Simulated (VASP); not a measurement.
# Converging a slab model of the (1 1 0) face of Rb (space group 229), part 3 of 4

How far does the level below the vacuum of the (1 1 0) face of Rb (space group 229) depend on the numerical settings, and how far on the functional?

VASP 6.6.1, plane waves and PAW; the level of theory is named at each step.

So far. Step 5 (Another mesh, mesh points along a 12, k-mesh 12×12×1): Against the base run its depth below the vacuum changes by +0.03 eV and the energy by +1.6 meV an atom. Step 9 (Another vacuum, vacuum width 24): Against the base run its depth below the vacuum changes by +0.01 eV and the energy by -0.0 meV an atom.

### 11. A lower cutoff, ENCUT 210

Level of this step: PBEsol; plane waves and PAW (Rb_pv) (VASP).

A lower cutoff is cheaper, and the test is whether a potential difference survives it better than the total energy.

INCAR

```
SYSTEM = Rb
PREC = Normal
ENCUT = 210
EDIFF = 1E-06
NELM = 120
ISMEAR = 0
SIGMA = 0.05
LREAL = .FALSE.
ALGO = Normal
GGA = PS
NBANDS = 20
LORBIT = 11
LWAVE = .FALSE.
LCHARG = .FALSE.
KPAR = 4
IDIPOL = 3
LDIPOL = .TRUE.
DIPOL = 0.5 0.5 0.5
LVHAR = .TRUE.
LVACPOTAV = .TRUE.
```

POSCAR

```
Rb
1.0
    4.8540723882      0.0000000000      0.0000000000
   -6.4720965176      4.5764633361      0.0000000000
    0.0000000000      0.0000000000     27.8900005257
Rb
4
Direct
    0.0000000000      0.0000000000      0.7131588440
    0.0000000000      0.5000000000      0.5710529480
    0.0000000000      0.0000000000      0.4289470520
    0.0000000000      0.5000000000      0.2868411560
```

KPOINTS

```
Automatic mesh
0
Gamma
9 9 1
0 0 0
```

Potentials, in the order of the species: Rb_pv (PBE family, release 64).

The run is started by

```sh
$ mpirun -np 4 vasp_std
```

What it wrote:

```text
[... set-up lines as in an earlier step ...]
 entering main loop
       N       E                     dE             d eps       ncg     rms          rms(c)
DAV:   1     0.292315440204E+02    0.29232E+02   -0.74930E+03  1488   0.472E+02
DAV:   2    -0.296727814045E+01   -0.32199E+02   -0.30744E+02  1120   0.928E+01
DAV:   3    -0.386088657361E+01   -0.89361E+00   -0.88263E+00  1276   0.127E+01
DAV:   4    -0.389249113658E+01   -0.31605E-01   -0.31550E-01  1324   0.167E+00
[...]
DAV:  18    -0.376449843883E+01   -0.11203E-04   -0.21896E-06   864   0.229E-03    0.352E-04
DAV:  19    -0.376449944954E+01   -0.10107E-05   -0.13283E-07   764   0.754E-04    0.202E-04
DAV:  20    -0.376449986999E+01   -0.42045E-06   -0.73301E-08   664   0.501E-04
 [... a notice as in an earlier step ...]

   1 F= -.37644999E+01 E0= -.37629131E+01  d E =-.317351E-02
```

It took 19 s on 4 MPI ranks of AMD EPYC 7R43, shared host; peak memory 0.89 GiB; 75 s of CPU time.

OUTCAR, selected parts (step 11):

```text
  Total       -0.2465543     -0.3339161     -0.1386357     -0.1235483      0.0000000      0.0000000
  in kB       -0.6375853     -0.8635017     -0.3585097     -0.3194940      0.0000000      0.0000000
  external PRESSURE =      -0.6198656 kB  Pullay stress =       0.0000000 kB

 POSITION                                       TOTAL-FORCE (eV/Angst)
 -----------------------------------------------------------------------------------
      0.00000      0.00000     19.89000         0.000000      0.000000     -0.013706
     -3.23605      2.28823     15.92667         0.000000      0.000000      0.006602
      0.00000      0.00000     11.96333         0.000000      0.000000     -0.006602
     -3.23605      2.28823      8.00000         0.000000      0.000000      0.013706
 -----------------------------------------------------------------------------------
    total drift:                               -0.000000      0.000000      0.000000

  FREE ENERGIE OF THE ION-ELECTRON SYSTEM (eV)
  ---------------------------------------------------
  free  energy   TOTEN  =        -3.7644998700 eV

  energy  without entropy=       -3.7613263559  energy(sigma->0) =       -3.76291311

[... 1 part as in an earlier step ...]

[... 2 further parts left out ...]
[key lines of the parts left out:]
E-fermi :  -1.5588
```

Numbers from this step:

- electronic cycles: 20
- free energy (TOTEN): -3.764 eV
- energy at zero smearing: -3.763 eV
- Fermi energy: -1.559 eV
- vacuum levels: 0.712, 0.712 eV
- work functions of the upper and lower face: 2.271, 2.271 eV
- highest filled level below the vacuum: 2.271 eV

Against the base run its depth below the vacuum changes by +0.00 eV and the energy by +0.6 meV an atom.

### 12. A lower cutoff, ENCUT 280

INCAR: that of step 11 with these lines changed.

```diff
@@ -2,3 +2,3 @@
 PREC = Normal
-ENCUT = 210
+ENCUT = 280
 EDIFF = 1E-06
```

POSCAR is that of step 11.

KPOINTS is that of step 11.

The run is started by

```sh
$ mpirun -np 4 vasp_std
```

What it wrote:

```text
[... set-up lines as in an earlier step ...]
 entering main loop
       N       E                     dE             d eps       ncg     rms          rms(c)
DAV:   1     0.336065876081E+02    0.33607E+02   -0.82706E+03  1480   0.588E+02
DAV:   2    -0.299403188790E+01   -0.36601E+02   -0.35447E+02  1100   0.106E+02
DAV:   3    -0.386436564761E+01   -0.87033E+00   -0.85015E+00  1272   0.137E+01
DAV:   4    -0.389440135800E+01   -0.30036E-01   -0.29993E-01  1304   0.176E+00
[...]
DAV:  18    -0.376656075674E+01   -0.12694E-04   -0.25216E-06   856   0.226E-03    0.374E-04
DAV:  19    -0.376656184616E+01   -0.10894E-05   -0.13254E-07   764   0.761E-04    0.211E-04
DAV:  20    -0.376656235793E+01   -0.51178E-06   -0.87458E-08   648   0.533E-04
 [... a notice as in an earlier step ...]

   1 F= -.37665624E+01 E0= -.37649756E+01  d E =-.317354E-02
```

The job ended after 31 s (4 MPI ranks; peak memory 1.1 GiB).

OUTCAR, selected parts (step 12):

```text
  Total       -0.2521179     -0.3386774     -0.1438059     -0.1224137      0.0000000      0.0000000
  in kB       -0.6519727     -0.8758143     -0.3718796     -0.3165597      0.0000000      0.0000000
  external PRESSURE =      -0.6332222 kB  Pullay stress =       0.0000000 kB

 POSITION                                       TOTAL-FORCE (eV/Angst)
 -----------------------------------------------------------------------------------
      0.00000      0.00000     19.89000         0.000000      0.000000     -0.013805
     -3.23605      2.28823     15.92667         0.000000      0.000000      0.006215
      0.00000      0.00000     11.96333         0.000000      0.000000     -0.006215
     -3.23605      2.28823      8.00000         0.000000      0.000000      0.013805
 -----------------------------------------------------------------------------------
    total drift:                               -0.000000      0.000000     -0.000000

  FREE ENERGIE OF THE ION-ELECTRON SYSTEM (eV)
  ---------------------------------------------------
  free  energy   TOTEN  =        -3.7665623579 eV

  energy  without entropy=       -3.7633888218  energy(sigma->0) =       -3.76497559

[... 1 part as in an earlier step ...]

[... 2 further parts left out ...]
[key lines of the parts left out:]
E-fermi :  -1.5590
```

Numbers from this step:

* free energy (TOTEN): -3.767 eV
* energy at zero smearing: -3.765 eV
* vacuum levels: 0.711, 0.711 eV
* work functions of the upper and lower face: 2.27, 2.27 eV
* highest filled level below the vacuum: 2.27 eV

Against the base run its depth below the vacuum changes by -0.00 eV and the energy by +0.0 meV an atom.

### 13. Another smearing width, SIGMA 0.02

The width trades sharpness at the Fermi level against the mesh needed.

INCAR: that of step 12 with these lines changed.

```diff
@@ -2,3 +2,3 @@
 PREC = Normal
-ENCUT = 280
+ENCUT = 350
 EDIFF = 1E-06
@@ -6,3 +6,3 @@
 ISMEAR = 0
-SIGMA = 0.05
+SIGMA = 0.02
 LREAL = .FALSE.
```

POSCAR is that of step 12.

KPOINTS is that of step 12.

The run is started by

```sh
$ mpirun -np 4 vasp_std
```

What it wrote:

```text
[... set-up lines as in an earlier step ...]
 entering main loop
       N       E                     dE             d eps       ncg     rms          rms(c)
DAV:   1     0.415679394866E+02    0.41568E+02   -0.88889E+03  1424   0.695E+02
DAV:   2    -0.277651953515E+01   -0.44344E+02   -0.43007E+02  1112   0.120E+02
DAV:   3    -0.385375668365E+01   -0.10772E+01   -0.10587E+01  1280   0.150E+01
DAV:   4    -0.389204505628E+01   -0.38288E-01   -0.38176E-01  1300   0.197E+00
[...]
DAV:  18    -0.376529821464E+01   -0.10625E-04   -0.16981E-06   856   0.290E-03    0.440E-04
DAV:  19    -0.376529930604E+01   -0.10914E-05   -0.16888E-07   804   0.938E-04    0.177E-04
DAV:  20    -0.376529972521E+01   -0.41916E-06   -0.79452E-08   652   0.733E-04
 [... a notice as in an earlier step ...]

   1 F= -.37652997E+01 E0= -.37649980E+01  d E =-.603388E-03
```

Elapsed: 42 s, on 4 MPI ranks; peak memory 1.5 GiB.

OUTCAR, selected parts (step 13):

```text
  Total       -0.2554226     -0.3512966     -0.1219549     -0.1355864      0.0000000      0.0000000
  in kB       -0.6605187     -0.9084475     -0.3153733     -0.3506242      0.0000000      0.0000000
  external PRESSURE =      -0.6281132 kB  Pullay stress =       0.0000000 kB

 POSITION                                       TOTAL-FORCE (eV/Angst)
 -----------------------------------------------------------------------------------
      0.00000      0.00000     19.89000         0.000000      0.000000     -0.013066
     -3.23605      2.28823     15.92667         0.000000      0.000000      0.008902
      0.00000      0.00000     11.96333         0.000000      0.000000     -0.008902
     -3.23605      2.28823      8.00000         0.000000      0.000000      0.013066
 -----------------------------------------------------------------------------------
    total drift:                               -0.000000      0.000000      0.000000

  FREE ENERGIE OF THE ION-ELECTRON SYSTEM (eV)
  ---------------------------------------------------
  free  energy   TOTEN  =        -3.7652997252 eV

  energy  without entropy=       -3.7646963372  energy(sigma->0) =       -3.76499803

[... 2 parts as in an earlier step ...]

[... 1 further part left out ...]
[key lines of the parts left out:]
E-fermi :  -1.5616
```

This step gave:

```yaml
free_energy_toten: -3.765 eV
fermi_energy: -1.562 eV
vacuum_levels: 0.713, 0.713 eV
work_functions_of_the_upper_and_lower_face: 2.275, 2.275 eV
highest_filled_level_below_the_vacuum: 2.275 eV
```

Against the base run its depth below the vacuum changes by +0.00 eV and the energy by +0.0 meV an atom.

### 14. Another smearing width, SIGMA 0.4

INCAR: that of step 13 with these lines changed.

```diff
@@ -6,3 +6,3 @@
 ISMEAR = 0
-SIGMA = 0.02
+SIGMA = 0.4
 LREAL = .FALSE.
```

POSCAR is that of step 13.

KPOINTS is that of step 13.

The run is started by

```sh
$ mpirun -np 4 vasp_std
```

What it wrote:

```text
[... set-up lines as in an earlier step ...]
 entering main loop
       N       E                     dE             d eps       ncg     rms          rms(c)
DAV:   1     0.414950809084E+02    0.41495E+02   -0.88889E+03  1424   0.695E+02
DAV:   2    -0.290938595423E+01   -0.44404E+02   -0.42973E+02  1112   0.120E+02
DAV:   3    -0.399888296236E+01   -0.10895E+01   -0.10683E+01  1280   0.151E+01
DAV:   4    -0.403794190369E+01   -0.39059E-01   -0.38943E-01  1300   0.198E+00
[...]
DAV:  18    -0.390910472386E+01   -0.65085E-05   -0.97228E-07   836   0.194E-03    0.271E-04
DAV:  19    -0.390910602761E+01   -0.13037E-05   -0.20758E-07   844   0.762E-04    0.259E-04
DAV:  20    -0.390910633082E+01   -0.30322E-06   -0.58561E-08   684   0.448E-04
 [... a notice as in an earlier step ...]

   1 F= -.39091063E+01 E0= -.37629533E+01  d E =-.292306E+00
```

Elapsed: 44 s, on 4 MPI ranks; peak memory 1.5 GiB; 2.8 min of CPU time.

Parts of OUTCAR (step 14):

```text
  Total       -0.1793004     -0.2439624     -0.1236658     -0.0914458      0.0000000      0.0000000
  in kB       -0.4636680     -0.6308827     -0.3197977     -0.2364774      0.0000000      0.0000000
  external PRESSURE =      -0.4714495 kB  Pullay stress =       0.0000000 kB

 POSITION                                       TOTAL-FORCE (eV/Angst)
 -----------------------------------------------------------------------------------
      0.00000      0.00000     19.89000         0.000000      0.000000     -0.012981
     -3.23605      2.28823     15.92667         0.000000      0.000000      0.008143
      0.00000      0.00000     11.96333         0.000000      0.000000     -0.008143
     -3.23605      2.28823      8.00000         0.000000      0.000000      0.012981
 -----------------------------------------------------------------------------------
    total drift:                               -0.000000      0.000000      0.000000

  FREE ENERGIE OF THE ION-ELECTRON SYSTEM (eV)
  ---------------------------------------------------
  free  energy   TOTEN  =        -3.9091063308 eV

  energy  without entropy=       -3.6168002055  energy(sigma->0) =       -3.76295327

[... 2 parts as in an earlier step ...]

[... 1 further part left out ...]
[key lines of the parts left out:]
E-fermi :  -1.5803
```

This step gave:

* free energy (TOTEN): -3.909 eV
* energy at zero smearing: -3.763 eV
* Fermi energy: -1.580 eV
* vacuum levels: 0.727, 0.727 eV
* work functions of the upper and lower face: 2.307, 2.307 eV
* highest filled level below the vacuum: 2.307 eV

Against the base run its depth below the vacuum changes by +0.04 eV and the energy by +0.5 meV an atom.

### 15. The ladder

Times are for 4 MPI ranks of AMD EPYC 7R43, shared host. Results by setting:

```tsv
no.	run	electronic cycles	cutoff used less the lowest (eV)	free energy (TOTEN) (eV)	pressure (GPa)	highest filled level below the vacuum (eV)	time	memory (GiB)
1	base run	19	140	-3.767	-0.06224	2.270	42 s	1.5
2	series over the cutoff	20	0	-3.764	-0.06199	2.271	19 s	0.89
3	series over the cutoff	20	70	-3.767	-0.06332	2.27	31 s	1.1
4	series over the smearing	20	140	-3.765	-0.06281	2.275	42 s	1.5
5	series over the smearing	20	140	-3.909	-0.04714	2.307	44 s	1.5
```

### 16. Another level, functional LDA, disp none

This step: LDA; plane waves and PAW (Rb_pv) (VASP 6.6.1).

Beside the numerical settings stands the choice of exchange and correlation.

INCAR: that of step 14 with these lines changed.

```diff
@@ -6,6 +6,6 @@
 ISMEAR = 0
-SIGMA = 0.4
+SIGMA = 0.05
 LREAL = .FALSE.
 ALGO = Normal
-GGA = PS
+GGA = CA
 NBANDS = 20
```

POSCAR is that of step 14.

KPOINTS is that of step 14.

The run is started by

```sh
$ mpirun -np 4 vasp_std
```

What it wrote:

```text
[banner, memory and clock lines left out]
running    4 mpi-ranks, on    1 nodes
 distrk:  each k-point on    1 cores,    4 groups
 distr:  one band on    1 cores,    1 groups

 POSCAR found type information on POSCAR Rb
 POSCAR found :  1 types and       4 ions
 [... a notice as in an earlier step ...]

 LDA part: xc-table for (Slater(with rela. corr.)+CA(PZ))
 , standard interpolation
 POSCAR, INCAR and KPOINTS ok, starting setup
 FFT: planning ... GRIDC
 FFT: planning ... GRID_SOFT
 FFT: planning ... GRID
 WAVECAR not read
 entering main loop
       N       E                     dE             d eps       ncg     rms          rms(c)
DAV:   1     0.415625838749E+02    0.41563E+02   -0.88806E+03  1424   0.695E+02
DAV:   2    -0.301002643686E+01   -0.44573E+02   -0.43262E+02  1112   0.120E+02
DAV:   3    -0.408126860439E+01   -0.10712E+01   -0.10544E+01  1284   0.149E+01
DAV:   4    -0.412059018901E+01   -0.39322E-01   -0.39210E-01  1300   0.198E+00
DAV:   5    -0.412235970443E+01   -0.17695E-02   -0.17688E-02  1356   0.313E-01    0.314E+00
DAV:   6    -0.400224290279E+01    0.12012E+00   -0.41364E-01  1216   0.239E+00    0.176E+00
DAV:   7    -0.398227123882E+01    0.19972E-01   -0.45295E-02  1168   0.846E-01    0.771E-01
DAV:   8    -0.397508285789E+01    0.71884E-02   -0.93457E-03  1220   0.363E-01    0.129E-01
DAV:   9    -0.397474261551E+01    0.34024E-03   -0.25825E-03  1280   0.171E-01    0.583E-02
DAV:  10    -0.397452199203E+01    0.22062E-03   -0.52576E-04  1252   0.735E-02    0.291E-02
DAV:  11    -0.397464623463E+01   -0.12424E-03   -0.26980E-04  1228   0.424E-02    0.152E-02
DAV:  12    -0.397474422621E+01   -0.97992E-04   -0.16931E-04  1132   0.310E-02    0.109E-02
DAV:  13    -0.397486063141E+01   -0.11641E-03   -0.11236E-04  1112   0.207E-02    0.650E-03
DAV:  14    -0.397491335344E+01   -0.52722E-04   -0.31197E-05  1120   0.125E-02    0.344E-03
DAV:  15    -0.397495362350E+01   -0.40270E-04   -0.11066E-05   924   0.526E-03    0.238E-03
DAV:  16    -0.397503637019E+01   -0.82747E-04   -0.13679E-05   852   0.497E-03    0.121E-03
DAV:  17    -0.397505818449E+01   -0.21814E-04   -0.17858E-06   920   0.235E-03    0.940E-04
DAV:  18    -0.397507887314E+01   -0.20689E-04   -0.26497E-06   848   0.168E-03    0.312E-04
DAV:  19    -0.397508189275E+01   -0.30196E-05   -0.39034E-07   852   0.719E-04    0.162E-04
DAV:  20    -0.397508243636E+01   -0.54361E-06   -0.78621E-08   656   0.399E-04
 [... a notice as in an earlier step ...]

   1 F= -.39750824E+01 E0= -.39736195E+01  d E =-.292587E-02
```

Run time: 37 s. Hardware: 4 MPI ranks; peak memory 1.3 GiB; 2.4 min of CPU time.

Parts of OUTCAR (step 16):

```text
   NELECT =      28.0000    total number of electrons

 E-fermi :  -1.7060

 k-point     1 :       0.0000    0.0000    0.0000
  band No.  band energies     occupation
    ...
     12     -14.5766      2.00000
     13      -3.6139      2.00000
     14      -3.2597      2.00000
     15      -2.6895      2.00000
     16      -2.0006      2.00000
     17      -0.9252      0.00000
     18      -0.5613      0.00000
     19       0.0147      0.00000
     20       0.7847      0.00000

  Total       -0.9122600     -0.9904651     -0.6293672     -0.1105988      0.0000000      0.0000000
  in kB       -2.3590896     -2.5613268     -1.6275335     -0.2860066      0.0000000      0.0000000
  external PRESSURE =      -2.1826500 kB  Pullay stress =       0.0000000 kB

 POSITION                                       TOTAL-FORCE (eV/Angst)
 -----------------------------------------------------------------------------------
      0.00000      0.00000     19.89000         0.000000      0.000000     -0.053865
     -3.23605      2.28823     15.92667         0.000000      0.000000      0.004244
      0.00000      0.00000     11.96333         0.000000      0.000000     -0.004244
     -3.23605      2.28823      8.00000         0.000000      0.000000      0.053865
 -----------------------------------------------------------------------------------
    total drift:                               -0.000000      0.000000      0.000000

  FREE ENERGIE OF THE ION-ELECTRON SYSTEM (eV)
  ---------------------------------------------------
  free  energy   TOTEN  =        -3.9750824364 eV

  energy  without entropy=       -3.9721565663  energy(sigma->0) =       -3.97361950

 vacuum level on the upper side and lower side of the slab         0.697         0.697

[... 10 parts as in an earlier step ...]

[... 8 further parts left out ...]
```

The PAW data sets were made with PBE, though LDA sets exist; this is a small mismatch.

This step gave:

```
free energy (TOTEN)                        : -3.975 eV
energy at zero smearing                    : -3.974 eV
Fermi energy                               : -1.706 eV
vacuum levels                              : 0.697, 0.697 eV
work functions of the upper and lower face : 2.403, 2.403 eV
highest filled level below the vacuum      : 2.403 eV
```

Force by atom:

```tsv
atom	x (eV/Å)	y (eV/Å)	z (eV/Å)	size
Rb1	0.0000	0.0000	-0.0539	0.0539
Rb2	0.0000	0.0000	0.0042	0.0042
Rb3	0.0000	0.0000	-0.0042	0.0042
Rb4	0.0000	0.0000	0.0539	0.0539
```

Against the base run its depth below the vacuum changes by +0.13 eV.

### 17. Another level, functional PBE, disp none

This step: PBE; plane waves and PAW (Rb_pv) (VASP 6.6.1).

INCAR: that of step 16 with these lines changed.

```diff
@@ -9,3 +9,3 @@
 ALGO = Normal
-GGA = CA
+GGA = PE
 NBANDS = 20
```

POSCAR is that of step 16.

KPOINTS is that of step 16.

The run is started by

```sh
$ mpirun -np 4 vasp_std
```

What it wrote:

```text
[banner, memory and clock lines left out]
running    4 mpi-ranks, on    1 nodes
[...]
LDA part: xc-table for (Slater+PW92), standard interpolation
 POSCAR, INCAR and KPOINTS ok, starting setup
[...]
entering main loop
       N       E                     dE             d eps       ncg     rms          rms(c)
DAV:   1     0.418232491783E+02    0.41823E+02   -0.88933E+03  1424   0.695E+02
DAV:   2    -0.243902467348E+01   -0.44262E+02   -0.42920E+02  1112   0.120E+02
DAV:   3    -0.351610795562E+01   -0.10771E+01   -0.10595E+01  1264   0.150E+01
DAV:   4    -0.355622593724E+01   -0.40118E-01   -0.40016E-01  1308   0.201E+00
[...]
DAV:  17    -0.344545905540E+01   -0.12763E-04   -0.19792E-06   904   0.350E-03    0.831E-04
DAV:  18    -0.344546696507E+01   -0.79097E-05   -0.10070E-06   840   0.193E-03    0.270E-04
DAV:  19    -0.344546795131E+01   -0.98624E-06   -0.98227E-08   744   0.557E-04
 [... a notice as in an earlier step ...]

   1 F= -.34454680E+01 E0= -.34438698E+01  d E =-.319631E-02
```

It took 41 s on 4 MPI ranks; peak memory 1.5 GiB.

OUTCAR, selected parts (step 17):

```text
  Total        0.0836646     -0.0051287      0.1239694     -0.1255726      0.0000000      0.0000000
  in kB        0.2163552     -0.0132628      0.3205829     -0.3247288      0.0000000      0.0000000
  external PRESSURE =       0.1745584 kB  Pullay stress =       0.0000000 kB

 POSITION                                       TOTAL-FORCE (eV/Angst)
 -----------------------------------------------------------------------------------
      0.00000      0.00000     19.89000         0.000000      0.000000      0.008488
     -3.23605      2.28823     15.92667         0.000000      0.000000      0.005878
      0.00000      0.00000     11.96333         0.000000      0.000000     -0.005878
     -3.23605      2.28823      8.00000         0.000000      0.000000     -0.008488
 -----------------------------------------------------------------------------------
    total drift:                               -0.000000      0.000000      0.000000

  FREE ENERGIE OF THE ION-ELECTRON SYSTEM (eV)
  ---------------------------------------------------
  free  energy   TOTEN  =        -3.4454679513 eV

  energy  without entropy=       -3.4422716422  energy(sigma->0) =       -3.44386980

[... 2 parts as in an earlier step ...]

[... 1 further part left out ...]
[key lines of the parts left out:]
E-fermi :  -1.5134
```

Against the base run its depth below the vacuum changes by -0.02 eV.

(Part 3 of 4 ends here.)

[Lines on the potential files, build, host, timing and source positions are cut from VASP's logs without a mark.]

[Logs are printed without paths, hosts, clocks, repeated set-up lines and the standing remarks that a program may print on its own settings, such as how far it seeks lower states.]

[Hosts, paths, dates, database ids (printed as entryN), source tags and the programs' standing remarks are cut or masked in the printed files.]

[Runs that stopped without an error message from VASP are left out.]

[In band tables of VASP the shares of atoms and orbitals are scaled to a sum of 1 inside the atoms' spheres.]
